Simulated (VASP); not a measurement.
# NF3 on the (0 0 1) face of WS2, part 2 of 5

Does NF3 stick to the (0 0 1) face of WS2, and does it stay whole? The molecule starts over a top site, tilted. The start is a cell from a database of measured crystal structures.

VASP 6.6.1, plane waves and PAW; the level of theory is named at each step.

So far. Step 2 (Surface relaxation): The run ended after 5 ionic steps, 0.059 eV below its first step, once the forces on the free atoms met EDIFFG = -0.03.

## (3) Vacuum level and density of states

Level of this step: RPBE with D3(BJ), no spin polarisation; plane waves and PAW (S, W) (VASP).

A static run writes the electrostatic potential without exchange and correlation (LVHAR), which is flat in the vacuum and gives the level to count from. The dipole correction cancels the field that unlike faces would set up across the vacuum.

Contents of INCAR:

```
SYSTEM = WS2
PREC = Normal
ENCUT = 400
EDIFF = 1E-06
NELM = 120
ISMEAR = 0
SIGMA = 0.05
LREAL = Auto
ALGO = Fast
GGA = RP
IVDW = 12
NBANDS = 64
LORBIT = 11
LWAVE = .FALSE.
LCHARG = .TRUE.
IDIPOL = 3
LDIPOL = .TRUE.
DIPOL = 0.5 0.5 0.415
LVHAR = .TRUE.
LVACPOTAV = .TRUE.
LELF = .TRUE.
NEDOS = 1500
```

Contents of POSCAR:

```
WS2
1.0
    6.3160015371      0.0000000000      0.0000000000
   -3.1580007687      5.4698177815      0.0000000000
    0.0000000000      0.0000000000     22.8267553070
S W
8 4
Direct
    0.6666666700      0.3333333300      0.3478374300
    0.6666666700      0.8333333300      0.3478374300
    0.1666666700      0.3333333300      0.3478374300
    0.1666666700      0.8333333300      0.3478374300
    0.6666666700      0.3333333300      0.4831399384
    0.6666666700      0.8333333300      0.4831399384
    0.1666666700      0.3333333300      0.4831399384
    0.1666666700      0.8333333300      0.4831399384
    0.3333333300      0.1666666700      0.4154930081
    0.3333333300      0.6666666700      0.4154930081
    0.8333333300      0.1666666700      0.4154930081
    0.8333333300      0.6666666700      0.4154930081
```

Contents of KPOINTS:

```
Automatic mesh
0
Gamma
3 3 1
0 0 0
```

Potentials, in the order of the species: S and W (PBE family, release 64).

Launch:

```console
$ mpirun -np 4 vasp_std
```

Log:

```text
[banner, memory and clock lines left out]
running    4 mpi-ranks, on    1 nodes
 distrk:  each k-point on    4 cores,    1 groups
 distr:  one band on    1 cores,    4 groups

 POSCAR found type information on POSCAR S W
 POSCAR found :  2 types and      12 ions
 [... a notice as in an earlier step ...]

 LDA part: xc-table for (Slater+PW92), standard interpolation
 POSCAR, INCAR and KPOINTS ok, starting setup
 FFT: planning ... GRIDC
 FFT: planning ... GRID_SOFT
 FFT: planning ... GRID
 WAVECAR not read
 entering main loop
       N       E                     dE             d eps       ncg     rms          rms(c)
DAV:   1     0.502363079421E+03    0.50236E+03   -0.20685E+04   384   0.680E+02
DAV:   2    -0.150511610858E+02   -0.51741E+03   -0.48059E+03   600   0.169E+02
DAV:   3    -0.930868233491E+02   -0.78036E+02   -0.77040E+02   496   0.704E+01
DAV:   4    -0.953647271414E+02   -0.22779E+01   -0.22686E+01   536   0.144E+01
DAV:   5    -0.954029770238E+02   -0.38250E-01   -0.38235E-01   536   0.177E+00    0.575E+01
RMM:   6    -0.904751250021E+02    0.49279E+01   -0.10614E+01   441   0.825E+00    0.240E+01
RMM:   7    -0.898589275525E+02    0.61620E+00   -0.32151E+00   439   0.543E+00    0.140E+01
RMM:   8    -0.899245039301E+02   -0.65576E-01   -0.15135E+00   466   0.345E+00    0.367E+00
RMM:   9    -0.898706492795E+02    0.53855E-01   -0.21200E-01   465   0.207E+00    0.234E+00
RMM:  10    -0.898617680029E+02    0.88813E-02   -0.69569E-02   475   0.737E-01    0.220E+00
RMM:  11    -0.898607195561E+02    0.10484E-02   -0.11371E-02   490   0.359E-01    0.867E-01
RMM:  12    -0.898593688731E+02    0.13507E-02   -0.35872E-03   508   0.166E-01    0.660E-01
RMM:  13    -0.898588974688E+02    0.47140E-03   -0.89112E-04   478   0.941E-02    0.259E-01
RMM:  14    -0.898591775142E+02   -0.28005E-03   -0.26460E-04   472   0.567E-02    0.578E-02
RMM:  15    -0.898600074178E+02   -0.82990E-03   -0.39426E-04   515   0.448E-02    0.149E-01
RMM:  16    -0.898600649420E+02   -0.57524E-04   -0.39702E-05   521   0.177E-02    0.133E-01
RMM:  17    -0.898603294113E+02   -0.26447E-03   -0.33350E-05   497   0.133E-02    0.890E-02
RMM:  18    -0.898605432996E+02   -0.21389E-03   -0.18348E-05   497   0.989E-03    0.485E-02
RMM:  19    -0.898606303913E+02   -0.87092E-04   -0.37653E-06   416   0.474E-03    0.168E-02
RMM:  20    -0.898607151610E+02   -0.84770E-04   -0.70856E-06   471   0.617E-03    0.534E-03
RMM:  21    -0.898607202434E+02   -0.50824E-05   -0.79649E-07   343   0.309E-03    0.938E-03
RMM:  22    -0.898607258123E+02   -0.55690E-05   -0.20881E-07   324   0.142E-03    0.552E-03
RMM:  23    -0.898607285993E+02   -0.27870E-05   -0.22037E-07   327   0.113E-03    0.471E-03
RMM:  24    -0.898607289818E+02   -0.38247E-06   -0.15312E-08   208   0.635E-04
   1 F= -.11343365E+03 E0= -.11343365E+03  d E =-.120036E-11
```

Elapsed: 30 s, on 4 MPI ranks of Intel Xeon Platinum 8488C (Sapphire Rapids), shared host; peak memory 0.78 GiB.

OUTCAR, selected parts (step 3):

```text
 Subroutine GETGRP returns: Found 12 space group operations
 (whereof  6 operations were pure point group operations)

The static configuration has the point symmetry C_3v.
 The point group associated with its full space group is D_3h.

 Found      3 irreducible k-points:

   k-points           NKPTS =      3   k-points in BZ     NKDIM =      3   number of bands    NBANDS=     64

   NELECT =      72.0000    total number of electrons

 dipolmoment           0.000000      0.000000      0.005379 electrons x Angstroem

 E-fermi :  -2.3014

 k-point     1 :       0.0000    0.0000    0.0000
  band No.  band energies     occupation
    ...
     32      -3.8299      2.00000
     33      -3.4768      2.00000
     34      -3.4768      2.00000
     35      -3.4768      2.00000
     36      -2.5453      2.00000
     37       0.3730      0.00000
     38       0.3730      0.00000
     39       0.3730      0.00000
     40       0.4342      0.00000
     41       0.4342      0.00000
    ...

 k-point     2 :       0.3333   -0.0000    0.0000
  band No.  band energies     occupation
    ...
     32      -3.9231      2.00000
     33      -3.7628      2.00000
     34      -3.1690      2.00000
     35      -3.1690      2.00000
     36      -2.8855      2.00000
     37      -0.0512      0.00000
     38       0.0991      0.00000
     39       0.0991      0.00000
     40       0.1042      0.00000
     41       0.1634      0.00000
    ...

 Edisp (eV)  -23.57292

  Total     -18.33685   -18.33685    -0.04504     0.00000    -0.00000     0.00000
  in kB     -37.25426   -37.25426    -0.09151     0.00000    -0.00000     0.00000
  external pressure =      -24.87 kB  Pullay stress =        0.00 kB

 POSITION                                       TOTAL-FORCE (eV/Angst)
 -----------------------------------------------------------------------------------
      3.15800      1.82327      7.94000         0.000000      0.000000     -0.011198
      1.57900      4.55818      7.94000         0.000000      0.000000     -0.011198
      0.00000      1.82327      7.94000         0.000000      0.000000     -0.011198
     -1.57900      4.55818      7.94000         0.000000      0.000000     -0.011198
      3.15800      1.82327     11.02852        -0.000000      0.000000      0.011198
      1.57900      4.55818     11.02852        -0.000000      0.000000      0.011198
      0.00000      1.82327     11.02852        -0.000000      0.000000      0.011198
     -1.57900      4.55818     11.02852        -0.000000     -0.000000      0.011198
      1.57900      0.91164      9.48436        -0.000000     -0.000000     -0.000000
     -0.00000      3.64655      9.48436        -0.000000     -0.000000     -0.000000
      4.73700      0.91164      9.48436         0.000000     -0.000000     -0.000000
      3.15800      3.64655      9.48436        -0.000000     -0.000000     -0.000000
 -----------------------------------------------------------------------------------
    total drift:                               -0.000128      0.000075      0.726936

  FREE ENERGIE OF THE ION-ELECTRON SYSTEM (eV)
  ---------------------------------------------------
  free  energy   TOTEN  =      -113.4336501150 eV

  energy  without entropy=     -113.4336501150  energy(sigma->0) =     -113.43365012

 vacuum level on the upper side and lower side of the slab         3.100         3.072

 total charge
# of ion       s       p       d       tot
------------------------------------------
    1        1.362   2.386   0.000   3.748
    2        1.362   2.386   0.000   3.748
    3        1.362   2.386   0.000   3.748
    4        1.362   2.386   0.000   3.748
    5        1.362   2.386   0.000   3.748
    6        1.362   2.386   0.000   3.748
    7        1.362   2.386   0.000   3.748
    8        1.362   2.386   0.000   3.748
    9        0.582   0.744   4.283   5.610
   10        0.582   0.744   4.283   5.610
   11        0.582   0.744   4.283   5.610
   12        0.582   0.744   4.283   5.610
--------------------------------------------------
tot         13.224  22.062  17.133  52.418

[... 5 parts as in an earlier step ...]

[... 3 further parts left out ...]
```

This step gave:

- electronic cycles: 24
- free energy (TOTEN): -113.4337 eV
- Fermi energy: -2.301 eV
- dipole moment: 0, 0, 0.005379 e·Å
- vacuum levels: 3.1, 3.072 eV
- ionisation potential: 5.639 eV
- electron affinity: 3.799 eV

The density of states has structure finer than the step of the table below, so its rows give means over 1 eV, whole bins alone (the curve runs from -12.0 to 9.46 eV). Peaks (eV: height): total -3.5: 41.8, 2.7: 48.0, 2.9: 40.2, 3.8: 43.9; S p -4.6: 11.1, -3.5: 15.5, -1.9: 15.1, -1.3: 13.2; W s -6.1: 4.20, -5.9: 2.44, 6.5: 5.60, 7.3: 3.28; W p -4.6: 2.13, -2.8: 3.42, -1.9: 1.58, -1.3: 2.21; W d 2.7: 31.6, 2.9: 24.2, 3.4: 25.6, 3.8: 20.3.

The density of states by energy, zero at the valence-band top; means over each step; values in states/eV/cell:

```csv
energy (eV),total,S p,W s,W p,W d
-8,0,0,0,0,0
-7,0.711,0.214,0.122,0.0227,0.0773
-6,6.33,1.84,0.681,0.169,1.40
-5,9.48,3.09,0.473,0.429,2.09
-4,9.81,3.35,0.196,0.352,2.94
-3,8.31,2.99,0.0938,0.428,2.50
-2,10.1,4.40,0.0112,0.455,2.37
-1,9.27,2.73,0.0633,0.514,3.43
0,2.03,0.297,0.0286,0.0116,1.24
1,0,0,0,0,0
2,2.49,0.442,0.0533,0.0257,1.21
3,16.5,2.40,0.171,0.188,10.1
4,6.70,1.19,5.3e-4,0.0679,3.04
5,7.04,1.49,0.230,0.0256,2.80
6,6.75,0.346,0.474,0.116,0.494
7,11.9,0.572,0.828,0.276,0.409
8,4.68,0.175,0.129,0.230,0.116
```

Zero at the Fermi level. Planar average of the electrostatic potential against height:

```csv
height (Å),planar average of the electrostatic potential (eV)
0,5.37
1,5.37
2,5.37
3,5.37
4,5.37
5,5.37
6,5.25
7,2.74
8,-14.8
9,-7.87
10,-7.64
11,-14.9
12,2.99
13,5.29
14,5.40
15,5.40
16,5.40
17,5.40
18,5.40
19,5.40
20,5.40
21,5.38
22,5.37
```

Density of states in the PAW spheres, an atom over height of the layer and energy from the Fermi level.

Ten even steps from '_' (0.00 states/eV) to '@' (1.15 states/eV), each cell a mean:
```
______
______
__++__
..%%..
..%%..
++**++
++++++
++**++
::**::
--++--
==@@==
--##--
--**--
++%%++
::--::
--++--
::==::
==@@==
______
______
______
______
```
Columns: height of the layer (Å) from 7.9 to 11; rows upwards: energy from the Fermi level (eV) from -7.9 to 0.5.

ELF in the ca plane at fractional y = 0.333, with atoms of S within 0.2 Å of it. It is the smooth field of the valence electrons, not physical close to the nuclei.

Values, 9 rows by 16 columns, each cell a mean:
```
0.00 0.00 0.01 0.00 0.05 0.22 0.23 0.18 0.26 0.18 0.03 0.00 0.02 0.00 0.00 0.00
0.00 0.00 0.02 0.06 0.42 0.69 0.56 0.26 0.64 0.66 0.32 0.04 0.00 0.00 0.00 0.00
0.00 0.00 0.09 0.29 0.84 0.74 0.64 0.34 0.62 0.84 0.75 0.20 0.00 0.00 0.00 0.00
0.00 0.00 0.06 0.24 0.79 0.79 0.68 0.33 0.70 0.85 0.69 0.16 0.01 0.00 0.00 0.00
0.00 0.00 0.01 0.03 0.24 0.51 0.42 0.22 0.49 0.47 0.17 0.02 0.00 0.00 0.00 0.00
0.00 0.00 0.01 0.01 0.13 0.36 0.32 0.20 0.37 0.31 0.09 0.01 0.02 0.00 0.00 0.00
0.00 0.00 0.07 0.18 0.71 0.82 0.69 0.31 0.74 0.85 0.60 0.11 0.00 0.00 0.00 0.00
0.00 0.00 0.07 0.32 0.85 0.71 0.61 0.34 0.57 0.83 0.77 0.22 0.01 0.00 0.00 0.00
0.00 0.00 0.02 0.11 0.57 0.79 0.65 0.29 0.73 0.79 0.46 0.07 0.01 0.00 0.00 0.00
```
Columns run along c (16.0 Å, from fractional 0.10 to 0.80 of the cell), rows up along a (6.3 Å). Atoms in or near the plane, at fractional coordinates: S at (0.35, 0.67), S at (0.35, 0.17), S at (0.48, 0.67), S at (0.48, 0.17).

Valence density in the ca plane at fractional y = 0.333, with atoms of S within 0.2 Å of it. It is the smooth field of the valence electrons, not physical close to the nuclei.

Ten even steps from '0' (0.0 e/Å³) to '9' (1.1 e/Å³), each cell a mean:
```
00000000000000012223332221000000000000000000
00000000000000011223332211000000000000000000
00000000000000134333333343100000000000000000
00000000000002578753235787520000000000000000
00000000000014886963237967841000000000000000
00000000000014951873237815941000000000000000
00000000000013887963236978831000000000000000
00000000000001468743234776410000000000000000
00000000000000123333333332100000000000000000
00000000000000011223332211000000000000000000
00000000000000112223332221100000000000000000
00000000000001356543234565310000000000000000
00000000000003788963236988730000000000000000
00000000000014962873237836941000000000000000
00000000000014973973237846941000000000000000
00000000000002689953235998620000000000000000
00000000000001245433333454210000000000000000
```
Columns run along c (16.0 Å, from fractional 0.10 to 0.80 of the cell), rows up along a (6.3 Å). Atoms in or near the plane, at fractional coordinates: S at (0.35, 0.67), S at (0.35, 0.17), S at (0.48, 0.67), S at (0.48, 0.17).

Electrostatic potential energy in the ca plane at fractional y = 0.333, with atoms of S within 0.2 Å of it. With pseudopotentials it is smooth inside the atoms' cores, unlike the true potential.

Ten even steps from '0' (-72 eV) to '9' (3 eV), each cell a mean:
```
99999999999999999999998777899999999999999999
99999999999999999999998777899999999999999999
99999999999999999999888878888999999999999999
99999999999999999985468888864589999999999999
99999999999999999960016899720049999999999999
99999999999999999940005899710028999999999999
99999999999999999961027899730059999999999999
99999999999999999986678888876689999999999999
99999999999999999999998877899999999999999999
99999999999999999999998777899999999999999999
99999999999999999999998777899999999999999999
99999999999999999998788888887789999999999999
99999999999999999972137888841269999999999999
99999999999999999940006899710038999999999999
99999999999999999950006899710038999999999999
99999999999999999973248888852379999999999999
99999999999999999998888888888899999999999999
```
Columns run along c (16.0 Å, from fractional 0.03 to 0.73 of the cell; values clipped at the 3rd and 97th percentile), rows up along a (6.3 Å). Atoms in or near the plane, at fractional coordinates: S at (0.35, 0.67), S at (0.35, 0.17), S at (0.48, 0.67), S at (0.48, 0.17).

The map of layer states is cut here 0.5 eV above the Fermi level, so it leaves out the states above that.

The vacuum levels are read from the flat parts of the potential; both faces agree, as the slab has next to no dipole.

(Continued in part 3 of 5.)

[Lines on the potential files, build, host, timing and source positions are cut from VASP's logs without a mark.]

[Logs are printed without paths, hosts, clocks, repeated set-up lines and the standing remarks that a program may print on its own settings, such as how far it seeks lower states.]

[Hosts, paths, dates, database ids (printed as entryN), source tags and the programs' standing remarks are cut or masked in the printed files.]

[Runs that stopped without an error message from VASP are left out.]

[In band tables of VASP the shares of atoms and orbitals are scaled to a sum of 1 inside the atoms' spheres.]

[VASP counts the dipole in electrons times Å, so a positive number points the physical dipole along −c.]
